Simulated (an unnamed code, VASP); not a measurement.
# Cross-check of Sn between VASP and the unnamed code, part 2 of 3

Aim: how closely do two programs agree when they are given the same cell, functional and k mesh? The structure shown is the end of the unnamed-code relaxation below.

VASP 6.6.1 and the unnamed code.

So far: Starting point; the unnamed code: relaxation, r2SCAN.

**3. VASP: single point, r2SCAN**

Level of this step: r2SCAN; plane waves and PAW (Sn_d) (VASP).

The same cell, functional, mesh and smearing now go to VASP, with its own data sets.

Lines of VASP's logs that name or quote its potential files are left out.

Input file INCAR:

```
SYSTEM = Sn
PREC = Accurate
ENCUT = 550
EDIFF = 1E-06
NELM = 120
ISMEAR = 0
SIGMA = 0.015
LREAL = .FALSE.
ALGO = Normal
METAGGA = R2SCAN
LASPH = .TRUE.
NBANDS = 20
LORBIT = 11
LWAVE = .FALSE.
LCHARG = .FALSE.
ISIF = 2
ISYM = 2
GGA_COMPAT = .FALSE.
LMIXTAU = .TRUE.
KPAR = 2
```

Input file POSCAR:

```
Sn
1.0
   -0.0170383425      3.2681329124      3.2985227718
    3.2681329124     -0.0170383425      3.2985227718
    3.2510945698      3.2510945698      0.0000000000
Sn
2
Direct
    0.4991696050      0.4991696050      0.5007698038
    0.7508303950      0.7508303950      0.7492301962
```

Input file KPOINTS:

```
Points of the shifted mesh
1728
Reciprocal
 0.0416666667  0.0416666667  0.0416666667 1
 0.0416666667  0.0416666667  0.1250000000 1
 0.0416666667  0.0416666667  0.2083333333 1
 0.0416666667  0.0416666667  0.2916666667 1
 0.0416666667  0.0416666667  0.3750000000 1
 0.0416666667  0.0416666667  0.4583333333 1
 0.0416666667  0.0416666667  0.5416666667 1
 0.0416666667  0.0416666667  0.6250000000 1
 0.0416666667  0.0416666667  0.7083333333 1
 0.0416666667  0.0416666667  0.7916666667 1
 0.0416666667  0.0416666667  0.8750000000 1
 0.0416666667  0.0416666667  0.9583333333 1
 0.0416666667  0.1250000000  0.0416666667 1
 0.0416666667  0.1250000000  0.1250000000 1
 0.0416666667  0.1250000000  0.2083333333 1
 0.0416666667  0.1250000000  0.2916666667 1
 0.0416666667  0.1250000000  0.3750000000 1
 0.0416666667  0.1250000000  0.4583333333 1
 0.0416666667  0.1250000000  0.5416666667 1
 0.0416666667  0.1250000000  0.6250000000 1
 0.0416666667  0.1250000000  0.7083333333 1
 0.0416666667  0.1250000000  0.7916666667 1
 0.0416666667  0.1250000000  0.8750000000 1
 0.0416666667  0.1250000000  0.9583333333 1
 0.0416666667  0.2083333333  0.0416666667 1
 0.0416666667  0.2083333333  0.1250000000 1
 0.0416666667  0.2083333333  0.2083333333 1
 0.0416666667  0.2083333333  0.2916666667 1
 0.0416666667  0.2083333333  0.3750000000 1
 0.0416666667  0.2083333333  0.4583333333 1
 0.0416666667  0.2083333333  0.5416666667 1
 0.0416666667  0.2083333333  0.6250000000 1
 0.0416666667  0.2083333333  0.7083333333 1
 0.0416666667  0.2083333333  0.7916666667 1
 0.0416666667  0.2083333333  0.8750000000 1
 0.0416666667  0.2083333333  0.9583333333 1
 0.0416666667  0.2916666667  0.0416666667 1
 0.0416666667  0.2916666667  0.1250000000 1
 0.0416666667  0.2916666667  0.2083333333 1
 0.0416666667  0.2916666667  0.2916666667 1
 0.0416666667  0.2916666667  0.3750000000 1
 0.0416666667  0.2916666667  0.4583333333 1
 0.0416666667  0.2916666667  0.5416666667 1
 0.0416666667  0.2916666667  0.6250000000 1
 0.0416666667  0.2916666667  0.7083333333 1
 0.0416666667  0.2916666667  0.7916666667 1
 0.0416666667  0.2916666667  0.8750000000 1
 0.0416666667  0.2916666667  0.9583333333 1
 0.0416666667  0.3750000000  0.0416666667 1
 0.0416666667  0.3750000000  0.1250000000 1
 0.0416666667  0.3750000000  0.2083333333 1
 0.0416666667  0.3750000000  0.2916666667 1
 0.0416666667  0.3750000000  0.3750000000 1
 0.0416666667  0.3750000000  0.4583333333 1
 0.0416666667  0.3750000000  0.5416666667 1
 0.0416666667  0.3750000000  0.6250000000 1
 0.0416666667  0.3750000000  0.7083333333 1
 0.0416666667  0.3750000000  0.7916666667 1
 0.0416666667  0.3750000000  0.8750000000 1
 0.0416666667  0.3750000000  0.9583333333 1
 0.0416666667  0.4583333333  0.0416666667 1
 0.0416666667  0.4583333333  0.1250000000 1
 0.0416666667  0.4583333333  0.2083333333 1
 0.0416666667  0.4583333333  0.2916666667 1
 0.0416666667  0.4583333333  0.3750000000 1
 0.0416666667  0.4583333333  0.4583333333 1
 0.0416666667  0.4583333333  0.5416666667 1
 0.0416666667  0.4583333333  0.6250000000 1
 0.0416666667  0.4583333333  0.7083333333 1
 0.0416666667  0.4583333333  0.7916666667 1
 0.0416666667  0.4583333333  0.8750000000 1
 0.0416666667  0.4583333333  0.9583333333 1
 0.0416666667  0.5416666667  0.0416666667 1
 0.0416666667  0.5416666667  0.1250000000 1
 0.0416666667  0.5416666667  0.2083333333 1
 0.0416666667  0.5416666667  0.2916666667 1
 0.0416666667  0.5416666667  0.3750000000 1
 0.0416666667  0.5416666667  0.4583333333 1
 0.0416666667  0.5416666667  0.5416666667 1
 0.0416666667  0.5416666667  0.6250000000 1
 0.0416666667  0.5416666667  0.7083333333 1
 0.0416666667  0.5416666667  0.7916666667 1
 0.0416666667  0.5416666667  0.8750000000 1
 0.0416666667  0.5416666667  0.9583333333 1
 0.0416666667  0.6250000000  0.0416666667 1
 0.0416666667  0.6250000000  0.1250000000 1
 0.0416666667  0.6250000000  0.2083333333 1
 0.0416666667  0.6250000000  0.2916666667 1
 0.0416666667  0.6250000000  0.3750000000 1
 0.0416666667  0.6250000000  0.4583333333 1
 0.0416666667  0.6250000000  0.5416666667 1
 0.0416666667  0.6250000000  0.6250000000 1
 0.0416666667  0.6250000000  0.7083333333 1
 0.0416666667  0.6250000000  0.7916666667 1
 0.0416666667  0.6250000000  0.8750000000 1
 0.0416666667  0.6250000000  0.9583333333 1
 0.0416666667  0.7083333333  0.0416666667 1
 0.0416666667  0.7083333333  0.1250000000 1
 0.0416666667  0.7083333333  0.2083333333 1
 0.0416666667  0.7083333333  0.2916666667 1
 0.0416666667  0.7083333333  0.3750000000 1
 0.0416666667  0.7083333333  0.4583333333 1
 0.0416666667  0.7083333333  0.5416666667 1
 0.0416666667  0.7083333333  0.6250000000 1
 0.0416666667  0.7083333333  0.7083333333 1
 0.0416666667  0.7083333333  0.7916666667 1
 0.0416666667  0.7083333333  0.8750000000 1
 0.0416666667  0.7083333333  0.9583333333 1
 0.0416666667  0.7916666667  0.0416666667 1
 0.0416666667  0.7916666667  0.1250000000 1
 0.0416666667  0.7916666667  0.2083333333 1
 0.0416666667  0.7916666667  0.2916666667 1
[... 1390 lines left out ...]
 0.8750000000  0.4583333333  0.1250000000 1
 0.8750000000  0.4583333333  0.2083333333 1
 0.8750000000  0.4583333333  0.2916666667 1
 0.8750000000  0.4583333333  0.3750000000 1
 0.8750000000  0.4583333333  0.4583333333 1
 0.8750000000  0.4583333333  0.5416666667 1
 0.8750000000  0.4583333333  0.6250000000 1
 0.8750000000  0.4583333333  0.7083333333 1
 0.8750000000  0.4583333333  0.7916666667 1
 0.8750000000  0.4583333333  0.8750000000 1
 0.8750000000  0.4583333333  0.9583333333 1
 0.8750000000  0.5416666667  0.0416666667 1
 0.8750000000  0.5416666667  0.1250000000 1
 0.8750000000  0.5416666667  0.2083333333 1
 0.8750000000  0.5416666667  0.2916666667 1
 0.8750000000  0.5416666667  0.3750000000 1
 0.8750000000  0.5416666667  0.4583333333 1
 0.8750000000  0.5416666667  0.5416666667 1
 0.8750000000  0.5416666667  0.6250000000 1
 0.8750000000  0.5416666667  0.7083333333 1
 0.8750000000  0.5416666667  0.7916666667 1
 0.8750000000  0.5416666667  0.8750000000 1
 0.8750000000  0.5416666667  0.9583333333 1
 0.8750000000  0.6250000000  0.0416666667 1
 0.8750000000  0.6250000000  0.1250000000 1
 0.8750000000  0.6250000000  0.2083333333 1
 0.8750000000  0.6250000000  0.2916666667 1
 0.8750000000  0.6250000000  0.3750000000 1
 0.8750000000  0.6250000000  0.4583333333 1
 0.8750000000  0.6250000000  0.5416666667 1
 0.8750000000  0.6250000000  0.6250000000 1
 0.8750000000  0.6250000000  0.7083333333 1
 0.8750000000  0.6250000000  0.7916666667 1
 0.8750000000  0.6250000000  0.8750000000 1
 0.8750000000  0.6250000000  0.9583333333 1
 0.8750000000  0.7083333333  0.0416666667 1
 0.8750000000  0.7083333333  0.1250000000 1
 0.8750000000  0.7083333333  0.2083333333 1
 0.8750000000  0.7083333333  0.2916666667 1
 0.8750000000  0.7083333333  0.3750000000 1
 0.8750000000  0.7083333333  0.4583333333 1
 0.8750000000  0.7083333333  0.5416666667 1
 0.8750000000  0.7083333333  0.6250000000 1
 0.8750000000  0.7083333333  0.7083333333 1
 0.8750000000  0.7083333333  0.7916666667 1
 0.8750000000  0.7083333333  0.8750000000 1
 0.8750000000  0.7083333333  0.9583333333 1
 0.8750000000  0.7916666667  0.0416666667 1
 0.8750000000  0.7916666667  0.1250000000 1
 0.8750000000  0.7916666667  0.2083333333 1
 0.8750000000  0.7916666667  0.2916666667 1
 0.8750000000  0.7916666667  0.3750000000 1
 0.8750000000  0.7916666667  0.4583333333 1
 0.8750000000  0.7916666667  0.5416666667 1
 0.8750000000  0.7916666667  0.6250000000 1
 0.8750000000  0.7916666667  0.7083333333 1
 0.8750000000  0.7916666667  0.7916666667 1
 0.8750000000  0.7916666667  0.8750000000 1
 0.8750000000  0.7916666667  0.9583333333 1
 0.8750000000  0.8750000000  0.0416666667 1
 0.8750000000  0.8750000000  0.1250000000 1
 0.8750000000  0.8750000000  0.2083333333 1
 0.8750000000  0.8750000000  0.2916666667 1
 0.8750000000  0.8750000000  0.3750000000 1
 0.8750000000  0.8750000000  0.4583333333 1
 0.8750000000  0.8750000000  0.5416666667 1
 0.8750000000  0.8750000000  0.6250000000 1
 0.8750000000  0.8750000000  0.7083333333 1
 0.8750000000  0.8750000000  0.7916666667 1
 0.8750000000  0.8750000000  0.8750000000 1
 0.8750000000  0.8750000000  0.9583333333 1
 0.8750000000  0.9583333333  0.0416666667 1
 0.8750000000  0.9583333333  0.1250000000 1
 0.8750000000  0.9583333333  0.2083333333 1
 0.8750000000  0.9583333333  0.2916666667 1
 0.8750000000  0.9583333333  0.3750000000 1
 0.8750000000  0.9583333333  0.4583333333 1
 0.8750000000  0.9583333333  0.5416666667 1
 0.8750000000  0.9583333333  0.6250000000 1
 0.8750000000  0.9583333333  0.7083333333 1
 0.8750000000  0.9583333333  0.7916666667 1
 0.8750000000  0.9583333333  0.8750000000 1
 0.8750000000  0.9583333333  0.9583333333 1
 0.9583333333  0.0416666667  0.0416666667 1
 0.9583333333  0.0416666667  0.1250000000 1
 0.9583333333  0.0416666667  0.2083333333 1
 0.9583333333  0.0416666667  0.2916666667 1
 0.9583333333  0.0416666667  0.3750000000 1
 0.9583333333  0.0416666667  0.4583333333 1
 0.9583333333  0.0416666667  0.5416666667 1
 0.9583333333  0.0416666667  0.6250000000 1
 0.9583333333  0.0416666667  0.7083333333 1
 0.9583333333  0.0416666667  0.7916666667 1
 0.9583333333  0.0416666667  0.8750000000 1
 0.9583333333  0.0416666667  0.9583333333 1
 0.9583333333  0.1250000000  0.0416666667 1
 0.9583333333  0.1250000000  0.1250000000 1
 0.9583333333  0.1250000000  0.2083333333 1
 0.9583333333  0.1250000000  0.2916666667 1
 0.9583333333  0.1250000000  0.3750000000 1
 0.9583333333  0.1250000000  0.4583333333 1
 0.9583333333  0.1250000000  0.5416666667 1
 0.9583333333  0.1250000000  0.6250000000 1
 0.9583333333  0.1250000000  0.7083333333 1
 0.9583333333  0.1250000000  0.7916666667 1
 0.9583333333  0.1250000000  0.8750000000 1
 0.9583333333  0.1250000000  0.9583333333 1
 0.9583333333  0.2083333333  0.0416666667 1
 0.9583333333  0.2083333333  0.1250000000 1
 0.9583333333  0.2083333333  0.2083333333 1
 0.9583333333  0.2083333333  0.2916666667 1
 0.9583333333  0.2083333333  0.3750000000 1
 0.9583333333  0.2083333333  0.4583333333 1
 0.9583333333  0.2083333333  0.5416666667 1
 0.9583333333  0.2083333333  0.6250000000 1
 0.9583333333  0.2083333333  0.7083333333 1
 0.9583333333  0.2083333333  0.7916666667 1
 0.9583333333  0.2083333333  0.8750000000 1
 0.9583333333  0.2083333333  0.9583333333 1
 0.9583333333  0.2916666667  0.0416666667 1
 0.9583333333  0.2916666667  0.1250000000 1
 0.9583333333  0.2916666667  0.2083333333 1
 0.9583333333  0.2916666667  0.2916666667 1
 0.9583333333  0.2916666667  0.3750000000 1
 0.9583333333  0.2916666667  0.4583333333 1
 0.9583333333  0.2916666667  0.5416666667 1
 0.9583333333  0.2916666667  0.6250000000 1
 0.9583333333  0.2916666667  0.7083333333 1
 0.9583333333  0.2916666667  0.7916666667 1
 0.9583333333  0.2916666667  0.8750000000 1
 0.9583333333  0.2916666667  0.9583333333 1
 0.9583333333  0.3750000000  0.0416666667 1
 0.9583333333  0.3750000000  0.1250000000 1
 0.9583333333  0.3750000000  0.2083333333 1
 0.9583333333  0.3750000000  0.2916666667 1
 0.9583333333  0.3750000000  0.3750000000 1
 0.9583333333  0.3750000000  0.4583333333 1
 0.9583333333  0.3750000000  0.5416666667 1
 0.9583333333  0.3750000000  0.6250000000 1
 0.9583333333  0.3750000000  0.7083333333 1
 0.9583333333  0.3750000000  0.7916666667 1
 0.9583333333  0.3750000000  0.8750000000 1
 0.9583333333  0.3750000000  0.9583333333 1
 0.9583333333  0.4583333333  0.0416666667 1
 0.9583333333  0.4583333333  0.1250000000 1
 0.9583333333  0.4583333333  0.2083333333 1
 0.9583333333  0.4583333333  0.2916666667 1
 0.9583333333  0.4583333333  0.3750000000 1
 0.9583333333  0.4583333333  0.4583333333 1
 0.9583333333  0.4583333333  0.5416666667 1
 0.9583333333  0.4583333333  0.6250000000 1
 0.9583333333  0.4583333333  0.7083333333 1
 0.9583333333  0.4583333333  0.7916666667 1
 0.9583333333  0.4583333333  0.8750000000 1
 0.9583333333  0.4583333333  0.9583333333 1
 0.9583333333  0.5416666667  0.0416666667 1
 0.9583333333  0.5416666667  0.1250000000 1
 0.9583333333  0.5416666667  0.2083333333 1
 0.9583333333  0.5416666667  0.2916666667 1
 0.9583333333  0.5416666667  0.3750000000 1
 0.9583333333  0.5416666667  0.4583333333 1
 0.9583333333  0.5416666667  0.5416666667 1
 0.9583333333  0.5416666667  0.6250000000 1
 0.9583333333  0.5416666667  0.7083333333 1
 0.9583333333  0.5416666667  0.7916666667 1
 0.9583333333  0.5416666667  0.8750000000 1
 0.9583333333  0.5416666667  0.9583333333 1
 0.9583333333  0.6250000000  0.0416666667 1
 0.9583333333  0.6250000000  0.1250000000 1
 0.9583333333  0.6250000000  0.2083333333 1
 0.9583333333  0.6250000000  0.2916666667 1
 0.9583333333  0.6250000000  0.3750000000 1
 0.9583333333  0.6250000000  0.4583333333 1
 0.9583333333  0.6250000000  0.5416666667 1
 0.9583333333  0.6250000000  0.6250000000 1
 0.9583333333  0.6250000000  0.7083333333 1
 0.9583333333  0.6250000000  0.7916666667 1
 0.9583333333  0.6250000000  0.8750000000 1
 0.9583333333  0.6250000000  0.9583333333 1
 0.9583333333  0.7083333333  0.0416666667 1
 0.9583333333  0.7083333333  0.1250000000 1
 0.9583333333  0.7083333333  0.2083333333 1
 0.9583333333  0.7083333333  0.2916666667 1
 0.9583333333  0.7083333333  0.3750000000 1
 0.9583333333  0.7083333333  0.4583333333 1
 0.9583333333  0.7083333333  0.5416666667 1
 0.9583333333  0.7083333333  0.6250000000 1
 0.9583333333  0.7083333333  0.7083333333 1
 0.9583333333  0.7083333333  0.7916666667 1
 0.9583333333  0.7083333333  0.8750000000 1
 0.9583333333  0.7083333333  0.9583333333 1
 0.9583333333  0.7916666667  0.0416666667 1
 0.9583333333  0.7916666667  0.1250000000 1
 0.9583333333  0.7916666667  0.2083333333 1
 0.9583333333  0.7916666667  0.2916666667 1
 0.9583333333  0.7916666667  0.3750000000 1
 0.9583333333  0.7916666667  0.4583333333 1
 0.9583333333  0.7916666667  0.5416666667 1
 0.9583333333  0.7916666667  0.6250000000 1
 0.9583333333  0.7916666667  0.7083333333 1
 0.9583333333  0.7916666667  0.7916666667 1
 0.9583333333  0.7916666667  0.8750000000 1
 0.9583333333  0.7916666667  0.9583333333 1
 0.9583333333  0.8750000000  0.0416666667 1
 0.9583333333  0.8750000000  0.1250000000 1
 0.9583333333  0.8750000000  0.2083333333 1
 0.9583333333  0.8750000000  0.2916666667 1
 0.9583333333  0.8750000000  0.3750000000 1
 0.9583333333  0.8750000000  0.4583333333 1
 0.9583333333  0.8750000000  0.5416666667 1
 0.9583333333  0.8750000000  0.6250000000 1
 0.9583333333  0.8750000000  0.7083333333 1
 0.9583333333  0.8750000000  0.7916666667 1
 0.9583333333  0.8750000000  0.8750000000 1
 0.9583333333  0.8750000000  0.9583333333 1
 0.9583333333  0.9583333333  0.0416666667 1
 0.9583333333  0.9583333333  0.1250000000 1
 0.9583333333  0.9583333333  0.2083333333 1
 0.9583333333  0.9583333333  0.2916666667 1
 0.9583333333  0.9583333333  0.3750000000 1
 0.9583333333  0.9583333333  0.4583333333 1
 0.9583333333  0.9583333333  0.5416666667 1
 0.9583333333  0.9583333333  0.6250000000 1
 0.9583333333  0.9583333333  0.7083333333 1
 0.9583333333  0.9583333333  0.7916666667 1
 0.9583333333  0.9583333333  0.8750000000 1
 0.9583333333  0.9583333333  0.9583333333 1
```

The projector-augmented-wave data sets are Sn_d (PBE family, release 64).

On the command line:

```console
$ mpirun -np 2 vasp_std
```

Log:

```text
[banner, memory and clock lines left out]
running    2 mpi-ranks, on    1 nodes
 distrk:  each k-point on    1 cores,    2 groups
 distr:  one band on    1 cores,    1 groups

 POSCAR found type information on POSCAR Sn
 POSCAR found :  1 types and       2 ions
|                                                                             |
|               ----> ADVICE to this user running VASP <----                  |
|                                                                             |
|     You enforced a specific xc type in the INCAR file but a different       |
|     [... a line on the potential file left out ...]
|     I HOPE YOU KNOW WHAT YOU ARE DOING!                                     |
|                                                                             |

 LDA part: xc-table for (None), standard interpolation
 POSCAR, INCAR and KPOINTS ok, starting setup
 FFT: planning ... GRIDC
 FFT: planning ... GRID_SOFT
 FFT: planning ... GRID
 WAVECAR not read
 entering main loop
       N       E                     dE             d eps       ncg     rms          rms(c)
DAV:   1     0.186904971525E+03    0.18690E+03   -0.15867E+04 69460   0.214E+03
DAV:   2    -0.287499135580E+02   -0.21565E+03   -0.21169E+03 69260   0.465E+02
DAV:   3    -0.528910698093E+02   -0.24141E+02   -0.23986E+02 78760   0.149E+02
DAV:   4    -0.536886688217E+02   -0.79760E+00   -0.79717E+00 78636   0.304E+01
DAV:   5    -0.537193052112E+02   -0.30636E-01   -0.30636E-01100260   0.570E+00    0.473E+00
DAV:   6    -0.496138905345E+02    0.41054E+01   -0.13603E+00 73540   0.197E+01    0.228E+00
DAV:   7    -0.490189471451E+02    0.59494E+00   -0.47022E-01 71332   0.815E+00    0.875E-01
DAV:   8    -0.495540324017E+02   -0.53509E+00   -0.35749E-01 69268   0.543E+00    0.388E-01
DAV:   9    -0.494850923416E+02    0.68940E-01   -0.23293E-02 77100   0.129E+00    0.249E-01
DAV:  10    -0.494818292308E+02    0.32631E-02   -0.39181E-03 71704   0.609E-01    0.212E-01
DAV:  11    -0.494870190897E+02   -0.51899E-02   -0.48834E-03 72172   0.769E-01    0.330E-02
DAV:  12    -0.494937674036E+02   -0.67483E-02   -0.25036E-03 69548   0.556E-01    0.207E-02
DAV:  13    -0.494945361900E+02   -0.76879E-03   -0.17125E-04 80176   0.116E-01    0.130E-02
DAV:  14    -0.494954741249E+02   -0.93793E-03   -0.38450E-04 69524   0.208E-01    0.418E-03
DAV:  15    -0.494954875432E+02   -0.13418E-04   -0.34404E-05 71852   0.608E-02    0.195E-03
DAV:  16    -0.494954961788E+02   -0.86356E-05   -0.84039E-06 56628   0.288E-02    0.147E-03
DAV:  17    -0.494955005110E+02   -0.43323E-05   -0.14733E-06 60688   0.129E-02    0.153E-03
DAV:  18    -0.494954996540E+02    0.85700E-06   -0.28582E-07 49528   0.564E-03
   1 F= -.49495500E+02 E0= -.49495500E+02  d E =-.114434E-07
```

(Part 2 of 3 ends here.)

[Lines on the potential files, build, host, timing and source positions are cut from VASP's logs without a mark.]

[Logs are printed without paths, hosts, clocks, repeated set-up lines and the standing remarks that a program may print on its own settings, such as how far it seeks lower states.]

[Hosts, paths, dates, database ids (printed as entryN), source tags and the programs' standing remarks are cut or masked in the printed files.]

[VASP runs that did not converge can be left out without a line of their own.]
